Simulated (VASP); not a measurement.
# Band-edge properties of Rb2O, part 2 of 10

Aim: the gap of Rb2O, the masses at its band edges and their response to strain. The start is a computed cell from the Materials Project.

VASP 6.6.1, plane waves and PAW; the level of theory is named at each step.

So far: The structure; Relaxation of the atoms.

## (3) Bands on a dense mesh

Level of this step: LDA; plane waves and PAW (Rb_sv, O) (VASP).

A dense even mesh and a path are solved together, since either alone can miss a band edge.

The input, INCAR:

```
SYSTEM = Rb2O
PREC = Accurate
ENCUT = 520
EDIFF = 1E-06
NELM = 100
ISMEAR = 0
SIGMA = 0.02
LREAL = .FALSE.
ALGO = Normal
GGA = CA
NBANDS = 25
LORBIT = 11
LWAVE = .FALSE.
LCHARG = .FALSE.
KPAR = 4
ISIF = 2
```

The input, POSCAR:

```
Rb2O
1.0
    2.1624879810      1.2485130180      5.9389880000
   -2.1624879810      1.2485130180      5.9389880000
    0.0000000000     -2.4970260360      5.9389880000
Rb O
2 1
Direct
    0.2671446482      0.2671446482      0.2671446482
    0.7328553518      0.7328553518      0.7328553518
    0.0000000000      0.0000000000      0.0000000000
```

The input, KPOINTS:

```
Automatic mesh
0
Gamma
12 12 12
0 0 0
```

The input, KPOINTS_OPT:

```
Line mode
24
Line-mode
Reciprocal
  0.00000000   0.00000000   0.00000000 GAMMA
  0.50000000   0.00000000   0.00000000 L

  0.50000000   0.00000000   0.00000000 L
  0.50000000   0.19612919  -0.19612919 B1

  0.80387081   0.50000000   0.19612919 B
  0.50000000   0.50000000   0.50000000 Z

  0.50000000   0.50000000   0.50000000 Z
  0.00000000   0.00000000   0.00000000 GAMMA

  0.00000000   0.00000000   0.00000000 GAMMA
  0.34806460   0.00000000  -0.34806460 X

  0.65193540   0.34806460   0.00000000 Q
  0.50000000   0.50000000   0.00000000 F

  0.50000000   0.50000000   0.00000000 F
  0.65193540   0.65193540   0.19612919 P1

  0.65193540   0.65193540   0.19612919 P1
  0.50000000   0.50000000   0.50000000 Z

  0.50000000   0.00000000   0.00000000 L
  0.80387081   0.34806460   0.34806460 P
```

PAW data sets: Rb_sv and O (LDA family, release 64).

The run is started by

```
$ mpirun -np 4 vasp_std
```

The program printed:

```text
[... set-up lines as in an earlier step ...]
 entering main loop
       N       E                     dE             d eps       ncg     rms          rms(c)
DAV:   1     0.115729763493E+03    0.11573E+03   -0.10319E+04  9450   0.827E+02
DAV:   2    -0.915494015336E+01   -0.12488E+03   -0.11885E+03 13014   0.186E+02
DAV:   3    -0.164541689927E+02   -0.72992E+01   -0.72628E+01 13355   0.406E+01
DAV:   4    -0.165731106183E+02   -0.11894E+00   -0.11886E+00 13183   0.418E+00
DAV:   5    -0.165748413032E+02   -0.17307E-02   -0.17305E-02 13266   0.464E-01    0.112E+01
DAV:   6    -0.115820229104E+02    0.49928E+01   -0.25047E+01 10074   0.191E+01    0.871E+00
DAV:   7    -0.111334887204E+02    0.44853E+00   -0.18985E+00 12022   0.537E+00    0.347E+00
DAV:   8    -0.108361392531E+02    0.29735E+00   -0.10551E+00 11025   0.392E+00    0.113E+00
DAV:   9    -0.108281653776E+02    0.79739E-02   -0.19332E-01 11760   0.131E+00    0.512E-01
DAV:  10    -0.108456359672E+02   -0.17471E-01   -0.20882E-01 12006   0.116E+00    0.839E-01
DAV:  11    -0.108312529697E+02    0.14383E-01   -0.22433E-01 11547   0.107E+00    0.359E-01
DAV:  12    -0.108274586172E+02    0.37944E-02   -0.22253E-02 11328   0.427E-01    0.712E-02
DAV:  13    -0.108274954752E+02   -0.36858E-04   -0.68218E-04 10806   0.117E-01    0.240E-02
DAV:  14    -0.108275476910E+02   -0.52216E-04   -0.14933E-04 12066   0.458E-02    0.548E-02
DAV:  15    -0.108274830831E+02    0.64608E-04   -0.29838E-04 11686   0.463E-02    0.658E-03
DAV:  16    -0.108274842507E+02   -0.11675E-05   -0.86253E-06 10639   0.122E-02    0.558E-03
DAV:  17    -0.108274837061E+02    0.54458E-06   -0.12552E-06  6373   0.293E-03
   1 F= -.10827484E+02 E0= -.10827484E+02  d E =-.243839E-13
 Start KPOINTS_OPT (optional k-point list driver)
k-point batch [1-189\216]
       N       E                     dE             ncg
DAV:   1    -0.267061492977E+05   -0.12329E+06     9450
DAV:   2    -0.475927722853E+05   -0.20887E+05    12576
DAV:   3    -0.490848656705E+05   -0.14921E+04    13875
DAV:   4    -0.491190792585E+05   -0.34214E+02    12865
DAV:   5    -0.491196695104E+05   -0.59025E+00    13225
DAV:   6    -0.491196770978E+05   -0.75874E-02    13229
DAV:   7    -0.491196771532E+05   -0.55370E-04    11334
DAV:   8    -0.491196771539E+05   -0.73558E-06     8136
k-point batch [190-216\216]
       N       E                     dE             ncg
DAV:   1     0.837023380563E+05   -0.21735E+05     1350
DAV:   2     0.807190210322E+05   -0.29833E+04     1813
DAV:   3     0.805010606329E+05   -0.21796E+03     1966
DAV:   4     0.804960899352E+05   -0.49707E+01     1897
DAV:   5     0.804960109294E+05   -0.79006E-01     1882
DAV:   6     0.804960101282E+05   -0.80126E-03     1954
DAV:   7     0.804960101236E+05   -0.45294E-05     1629
DAV:   8     0.804960101235E+05   -0.15860E-06     1177
```

Wall time 2.4 min (4 MPI ranks of Intel Xeon 6975P-C (Granite Rapids), shared host); peak memory 2.8 GiB.

Parts of OUTCAR (step 3):

```text
The static configuration has the point symmetry D_3d.

 Found    189 irreducible k-points:

   k-points           NKPTS =    189   k-points in BZ     NKDIM =    189   number of bands    NBANDS=     25

   NELECT =      24.0000    total number of electrons

 E-fermi :   0.1136

 k-point     1 :       0.0000    0.0000    0.0000
  band No.  band energies     occupation
    ...
      8     -10.0539      2.00000
      9     -10.0539      2.00000
     10      -0.8108      2.00000
     11      -0.4628      2.00000
     12      -0.4628      2.00000
     13       0.3796      0.00000
     14       4.5576      0.00000
     15       5.5952      0.00000
     16       5.5952      0.00000
     17       6.8210      0.00000
    ...

 k-point     2 :       0.0833   -0.0000    0.0000
  band No.  band energies     occupation
    ...
      8     -10.0518      2.00000
      9     -10.0413      2.00000
     10      -0.7676      2.00000
     11      -0.5435      2.00000
     12      -0.4381      2.00000
     13       0.5926      0.00000
     14       4.5227      0.00000
     15       5.5244      0.00000
     16       5.6248      0.00000
     17       6.7670      0.00000
    ...

  Total       -1.1781951     -1.1781951     -0.4441401      0.0000000      0.0000000      0.0000000
  in kB      -19.6208282    -19.6208282     -7.3963942      0.0000000      0.0000000      0.0000000
  external PRESSURE =     -15.5460168 kB  Pullay stress =       0.0000000 kB

 POSITION                                       TOTAL-FORCE (eV/Angst)
 -----------------------------------------------------------------------------------
      0.00000      0.00000      4.75971         0.000000      0.000000     -0.000063
      0.00000      0.00000     13.05726         0.000000     -0.000000      0.000063
      0.00000      0.00000      0.00000        -0.000000     -0.000000     -0.000000
 -----------------------------------------------------------------------------------
    total drift:                               -0.000000     -0.000000      0.000000

  FREE ENERGIE OF THE ION-ELECTRON SYSTEM (eV)
  ---------------------------------------------------
  free  energy   TOTEN  =       -10.8274837061 eV

  energy  without entropy=      -10.8274837061  energy(sigma->0) =      -10.82748371

[... 6 parts as in an earlier step ...]

[... 7 further parts left out ...]
```

This step gave:

```
SCF cycles                        : 17
bands                             : 25
irreducible k-points              : 189
Fermi energy                      : 0.1136 eV
pressure                          : -1.555 GPa
least gap on mesh and path        : 0.3566 eV
least direct gap on mesh and path : 0.8415 eV
```

The electronic bands at the labelled points (eV, zero at the valence-band top; v1 is the highest filled band, c1 the lowest empty one):

| point | v3 | v2 | v1 | c1 | c2 | c3 | c4 |
| --- | --- | --- | --- | --- | --- | --- | --- |
| Γ | -0.83 | -0.48 | -0.48 | 0.36 | 4.53 | 5.57 | 5.57 |
| 0.48 of the way | -0.69 | -0.47 | -0.32 | 1.42 | 4.42 | 4.89 | 5.85 |
| L | -0.55 | -0.13 | -0.04 | 2.69 | 3.34 | 4.50 | 5.80 |
| 0.48 of the way | -0.38 | -0.17 | -0.11 | 2.75 | 3.38 | 4.77 | 4.99 |
| B1 | -0.30 | -0.23 | -0.12 | 2.97 | 3.57 | 3.79 | 5.33 |
| jump to B | -0.30 | -0.23 | -0.12 | 2.97 | 3.57 | 3.79 | 5.33 |
| 0.52 of the way | -0.69 | -0.44 | -0.25 | 2.05 | 4.16 | 4.51 | 4.96 |
| Z | -1.00 | -0.46 | -0.46 | 1.87 | 3.31 | 5.17 | 6.22 |
| 0.48 of the way | -0.95 | -0.47 | -0.47 | 1.00 | 4.20 | 5.61 | 5.87 |
| Γ | -0.83 | -0.48 | -0.48 | 0.36 | 4.53 | 5.57 | 5.57 |
| 0.48 of the way | -0.60 | -0.52 | -0.20 | 1.70 | 4.45 | 4.77 | 5.22 |
| X | -0.28 | -0.22 | -0.14 | 2.95 | 3.55 | 3.85 | 5.39 |
| jump to Q | -0.28 | -0.22 | -0.14 | 2.95 | 3.55 | 3.85 | 5.39 |
| 0.48 of the way | -0.56 | -0.18 | -0.04 | 2.78 | 3.52 | 3.80 | 5.70 |
| F | -0.72 | -0.15 | 0.00 | 2.60 | 3.42 | 3.90 | 5.86 |
| 0.52 of the way | -0.70 | -0.15 | -0.01 | 2.59 | 3.42 | 3.94 | 5.81 |
| P1 | -0.67 | -0.15 | -0.02 | 2.57 | 3.45 | 4.04 | 5.71 |
| 0.52 of the way | -0.77 | -0.40 | -0.33 | 1.98 | 4.12 | 4.43 | 5.23 |
| Z | -1.00 | -0.46 | -0.46 | 1.87 | 3.31 | 5.17 | 6.22 |
| jump to L | -0.55 | -0.13 | -0.04 | 2.69 | 3.34 | 4.50 | 5.80 |
| 0.48 of the way | -0.58 | -0.14 | -0.04 | 2.64 | 3.38 | 4.35 | 5.69 |
| P | -0.67 | -0.15 | -0.02 | 2.57 | 3.45 | 4.04 | 5.71 |

Of the projections kept (Rb, O), the largest for each band there; the rest of the weight can lie on other orbitals:

| point | v3 | v2 | v1 | c1 | c2 | c3 | c4 |
| --- | --- | --- | --- | --- | --- | --- | --- |
| Γ | O 0.92 | O 0.91 | O 0.91 | Rb 0.84 | O 0.59 | Rb 1.00 | Rb 1.00 |
| L | O 0.91 | O 0.91 | O 0.90 | Rb 0.80 | Rb 0.97 | Rb 0.99 | Rb 0.58 |
| B1 | O 0.91 | O 0.89 | O 0.92 | Rb 0.94 | Rb 0.91 | Rb 0.70 | Rb 0.93 |
| B | O 0.91 | O 0.89 | O 0.92 | Rb 0.94 | Rb 0.91 | Rb 0.70 | Rb 0.93 |
| Z | O 0.88 | O 0.92 | O 0.92 | O 0.62 | Rb 0.76 | Rb 0.72 | Rb 1.00 |
| Γ | O 0.92 | O 0.91 | O 0.91 | Rb 0.84 | O 0.59 | Rb 1.00 | Rb 1.00 |

The electronic bands as a text plot (rows in eV, shown from -1.0 to 6.4 only; labels by their first letter):

```
    6.2 |   + ++    +++++++   ++++ +         ++      +++   ++   +
    5.9 |   ++++++           +    +            ++++++        +
    5.6 |+++      +     +         ++++++        ++   ++   +   +++
    5.3 |  +       +  ++ ++ +  +++      +++   ++       +
    5.0 |   +       ++        +          + +++          ++  +
    4.7 |+   +    +++      + +       +    +++           ++ +
    4.4 | ++++++++   +    + +      ++ ++++++ +         +  +  +++
    4.1 |      +      +  + ++     +         + +     +++ +++     +
    3.7 |              ++++  +   +           +++++++   +   +
    3.4 |       +++++++       +++              + ++++++     +++++
    3.1 |
    2.8 |        ++++++++                     ++++           +
    2.5 |       +        +                   +    +++++       +++
    2.2 |      +          ++               ++          ++
    1.9 |     +             +++++         +              ++++
    1.6 |    +                   +
    1.3 |   +                            +
    1.0 |  +                      +     +
    0.7 | +                        +  ++
    0.4 |+                          ++
    0.1 |       ****                             ******      ****
   -0.2 |   ******************          *******************  ****
   -0.5 |***********    ********************    ***  ***  *******
   -0.9 |***                ************           **   *****
         Γ       L    B|B       Z    Γ        X|Q  F P      Z|L P
```

At this level the gap is 0.36 eV. At -1.6 GPa the cell is away from the equilibrium volume of this level: left free, it would shrink.

## (4) Effective masses

Masses follow from the curvature at each edge; two step lengths test the parabola and the numerical noise.

The input, INCAR:

```
SYSTEM = Rb2O
PREC = Accurate
ENCUT = 520
EDIFF = 1E-08
NELM = 100
ISMEAR = 0
SIGMA = 0.02
LREAL = .FALSE.
ALGO = Normal
GGA = CA
NBANDS = 18
LORBIT = 11
LWAVE = .FALSE.
LCHARG = .FALSE.
KPAR = 4
```

POSCAR is that of step 3.

The input, KPOINTS:

```
Automatic mesh
0
Gamma
8 8 8
0 0 0
```

The input, KPOINTS_OPT:

```
points round the band edges
26
Reciprocal
  0.5000000000   0.5000000000   0.0000000000 1
  0.0000000000   0.0000000000   0.0000000000 1
  0.4972466348   0.5027533652   0.0000000000 1
  0.5027533652   0.4972466348  -0.0000000000 1
  0.4984103439   0.4984103439   0.0031793123 1
  0.5015896561   0.5015896561  -0.0031793123 1
  0.4924382456   0.4924382456  -0.0075617544 1
  0.5075617544   0.5075617544   0.0075617544 1
  0.4896748805   0.5103251195   0.0000000000 1
  0.5103251195   0.4896748805  -0.0000000000 1
  0.4940387895   0.4940387895   0.0119224211 1
  0.5059612105   0.5059612105  -0.0119224211 1
  0.4716434211   0.4716434211  -0.0283565789 1
  0.5283565789   0.5283565789   0.0283565789 1
 -0.0027533652   0.0027533652   0.0000000000 1
  0.0027533652  -0.0027533652  -0.0000000000 1
 -0.0015896561  -0.0015896561   0.0031793123 1
  0.0015896561   0.0015896561  -0.0031793123 1
 -0.0075617544  -0.0075617544  -0.0075617544 1
  0.0075617544   0.0075617544   0.0075617544 1
 -0.0103251195   0.0103251195   0.0000000000 1
  0.0103251195  -0.0103251195  -0.0000000000 1
 -0.0059612105  -0.0059612105   0.0119224211 1
  0.0059612105   0.0059612105  -0.0119224211 1
 -0.0283565789  -0.0283565789  -0.0283565789 1
  0.0283565789   0.0283565789   0.0283565789 1
```

The run is started by

```
$ mpirun -np 4 vasp_std
```

The program printed:

```text
[... set-up lines as in an earlier step ...]
 entering main loop
       N       E                     dE             d eps       ncg     rms          rms(c)
DAV:   1     0.133923637958E+03    0.13392E+03   -0.10799E+04  2340   0.115E+03
DAV:   2    -0.729360721975E+01   -0.14122E+03   -0.13713E+03  3264   0.233E+02
DAV:   3    -0.164183578801E+02   -0.91248E+01   -0.91066E+01  3256   0.589E+01
DAV:   4    -0.165724566430E+02   -0.15410E+00   -0.15401E+00  3428   0.662E+00
DAV:   5    -0.165748303891E+02   -0.23737E-02   -0.23737E-02  3104   0.727E-01    0.112E+01
DAV:   6    -0.115435201813E+02    0.50313E+01   -0.34556E+01  2454   0.265E+01    0.851E+00
DAV:   7    -0.111185532096E+02    0.42497E+00   -0.30000E+00  2582   0.885E+00    0.348E+00
DAV:   8    -0.108368232144E+02    0.28173E+00   -0.11473E+00  2772   0.500E+00    0.107E+00
DAV:   9    -0.108280524812E+02    0.87707E-02   -0.25064E-01  2676   0.173E+00    0.468E-01
DAV:  10    -0.108310867970E+02   -0.30343E-02   -0.10821E-01  2584   0.110E+00    0.379E-01
DAV:  11    -0.108303587207E+02    0.72808E-03   -0.10111E-01  2504   0.901E-01    0.318E-01
DAV:  12    -0.108274274106E+02    0.29313E-02   -0.18077E-02  2528   0.465E-01    0.426E-02
DAV:  13    -0.108274702529E+02   -0.42842E-04   -0.10260E-03  2902   0.133E-01    0.239E-02
DAV:  14    -0.108275334020E+02   -0.63149E-04   -0.79393E-04  2554   0.927E-02    0.470E-02
DAV:  15    -0.108274693095E+02    0.64093E-04   -0.48327E-04  2544   0.688E-02    0.246E-03
DAV:  16    -0.108274704342E+02   -0.11247E-05   -0.11552E-05  2812   0.160E-02    0.349E-03
DAV:  17    -0.108274703605E+02    0.73637E-07   -0.67791E-07  3020   0.374E-03    0.192E-03
DAV:  18    -0.108274703468E+02    0.13707E-07   -0.10798E-07  2606   0.214E-03    0.378E-04
DAV:  19    -0.108274703466E+02    0.19691E-09   -0.85012E-09  1692   0.662E-04
   1 F= -.10827470E+02 E0= -.10827470E+02  d E =-.726062E-11
 Start KPOINTS_OPT (optional k-point list driver)
k-point batch [1-26\26]
       N       E                     dE             ncg
DAV:   1    -0.119055625520E+04   -0.13524E+05      936
DAV:   2    -0.432174296468E+04   -0.31312E+04     1130
DAV:   3    -0.459481967519E+04   -0.27308E+03     1440
DAV:   4    -0.460171776203E+04   -0.68981E+01     1284
DAV:   5    -0.460185339474E+04   -0.13563E+00     1286
DAV:   6    -0.460185581195E+04   -0.24172E-02     1280
DAV:   7    -0.460185584632E+04   -0.34370E-04     1302
DAV:   8    -0.460185584680E+04   -0.47586E-06     1258
DAV:   9    -0.460185584681E+04   -0.90267E-08      952
```

The job ended after 35 s (4 MPI ranks; peak memory 1.4 GiB; 2.2 min of CPU time).

OUTCAR, selected parts (step 4):

```text
The static configuration has the point symmetry D_3d.

 Found     65 irreducible k-points:

   NELECT =      24.0000    total number of electrons

 E-fermi :   0.1033

 k-point     2 :       0.1250   -0.0000    0.0000
  band No.  band energies     occupation
    ...
      8     -10.0498      2.00000
      9     -10.0334      2.00000
     10      -0.7185      2.00000
     11      -0.5907      2.00000
     12      -0.4083      2.00000
     13       0.8002      0.00000
     14       4.4914      0.00000
     15       5.4265      0.00000
     16       5.6639      0.00000
     17       6.6242      0.00000
    ...

 k-point     3 :       0.2500   -0.0000    0.0000
  band No.  band energies     occupation
    ...
      8     -10.0472      2.00000
      9     -10.0450      2.00000
     10      -0.6588      2.00000
     11      -0.4256      2.00000
     12      -0.2819      2.00000
     13       1.5014      0.00000
     14       4.4438      0.00000
     15       4.8497      0.00000
     16       5.8988      0.00000
     17       6.0858      0.00000
    ...

  Total       -1.1884173     -1.1884173     -0.4578231      0.0000000     -0.0000000      0.0000000
  in kB      -19.7910601    -19.7910601     -7.6242619      0.0000000     -0.0000000      0.0000000
  external PRESSURE =     -15.7354607 kB  Pullay stress =       0.0000000 kB

 POSITION                                       TOTAL-FORCE (eV/Angst)
 -----------------------------------------------------------------------------------
      0.00000      0.00000      4.75971         0.000000      0.000000     -0.000649
      0.00000      0.00000     13.05726         0.000000     -0.000000      0.000649
      0.00000      0.00000      0.00000        -0.000000     -0.000000      0.000000
 -----------------------------------------------------------------------------------
    total drift:                                0.000000     -0.000000      0.000000

  FREE ENERGIE OF THE ION-ELECTRON SYSTEM (eV)
  ---------------------------------------------------
  free  energy   TOTEN  =       -10.8274703466 eV

  energy  without entropy=      -10.8274703466  energy(sigma->0) =      -10.82747035

[... 10 parts as in an earlier step ...]

[... 4 further parts left out ...]
```

This step gave:

```yaml
scf_cycles: 19
bands: 18
irreducible_k_points: 65
fermi_energy: 0.1033 eV
pressure: -1.574 GPa
```

Central differences; holes have negative curvature. Effective masses along the Cartesian axes:

| edge | band from the gap | direction | step (Å⁻¹) | mass (electron masses) |
| --- | --- | --- | --- | --- |
| VBM | -1 | x | 0.008 | -5.181 |
| VBM | -1 | y | 0.008 | -1.744 |
| VBM | -1 | z | 0.008 | -9.198 |
| VBM | -1 | x | 0.03 | -5.189 |
| VBM | -1 | y | 0.03 | -1.746 |
| VBM | -1 | z | 0.03 | -9.251 |
| CBM | 1 | x | 0.008 | 0.3104 |
| CBM | 1 | y | 0.008 | 0.3104 |
| CBM | 1 | z | 0.008 | 0.378 |
| CBM | 1 | x | 0.03 | 0.313 |
| CBM | 1 | y | 0.03 | 0.313 |
| CBM | 1 | z | 0.03 | 0.3793 |

The run ends at a pressure of -1.57 GPa, with forces up to 6.5e-4 eV/Å.

[end of part 2 of 10]

[Lines on the potential files, build, host, timing and source positions are cut from VASP's logs without a mark.]

[Logs are printed without paths, hosts, clocks, repeated set-up lines and the standing remarks that a program may print on its own settings, such as how far it seeks lower states.]

[Hosts, paths, dates, database ids (printed as entryN), source tags and the programs' standing remarks are cut or masked in the printed files.]

[In band tables of VASP the shares of atoms and orbitals are scaled to a sum of 1 inside the atoms' spheres.]
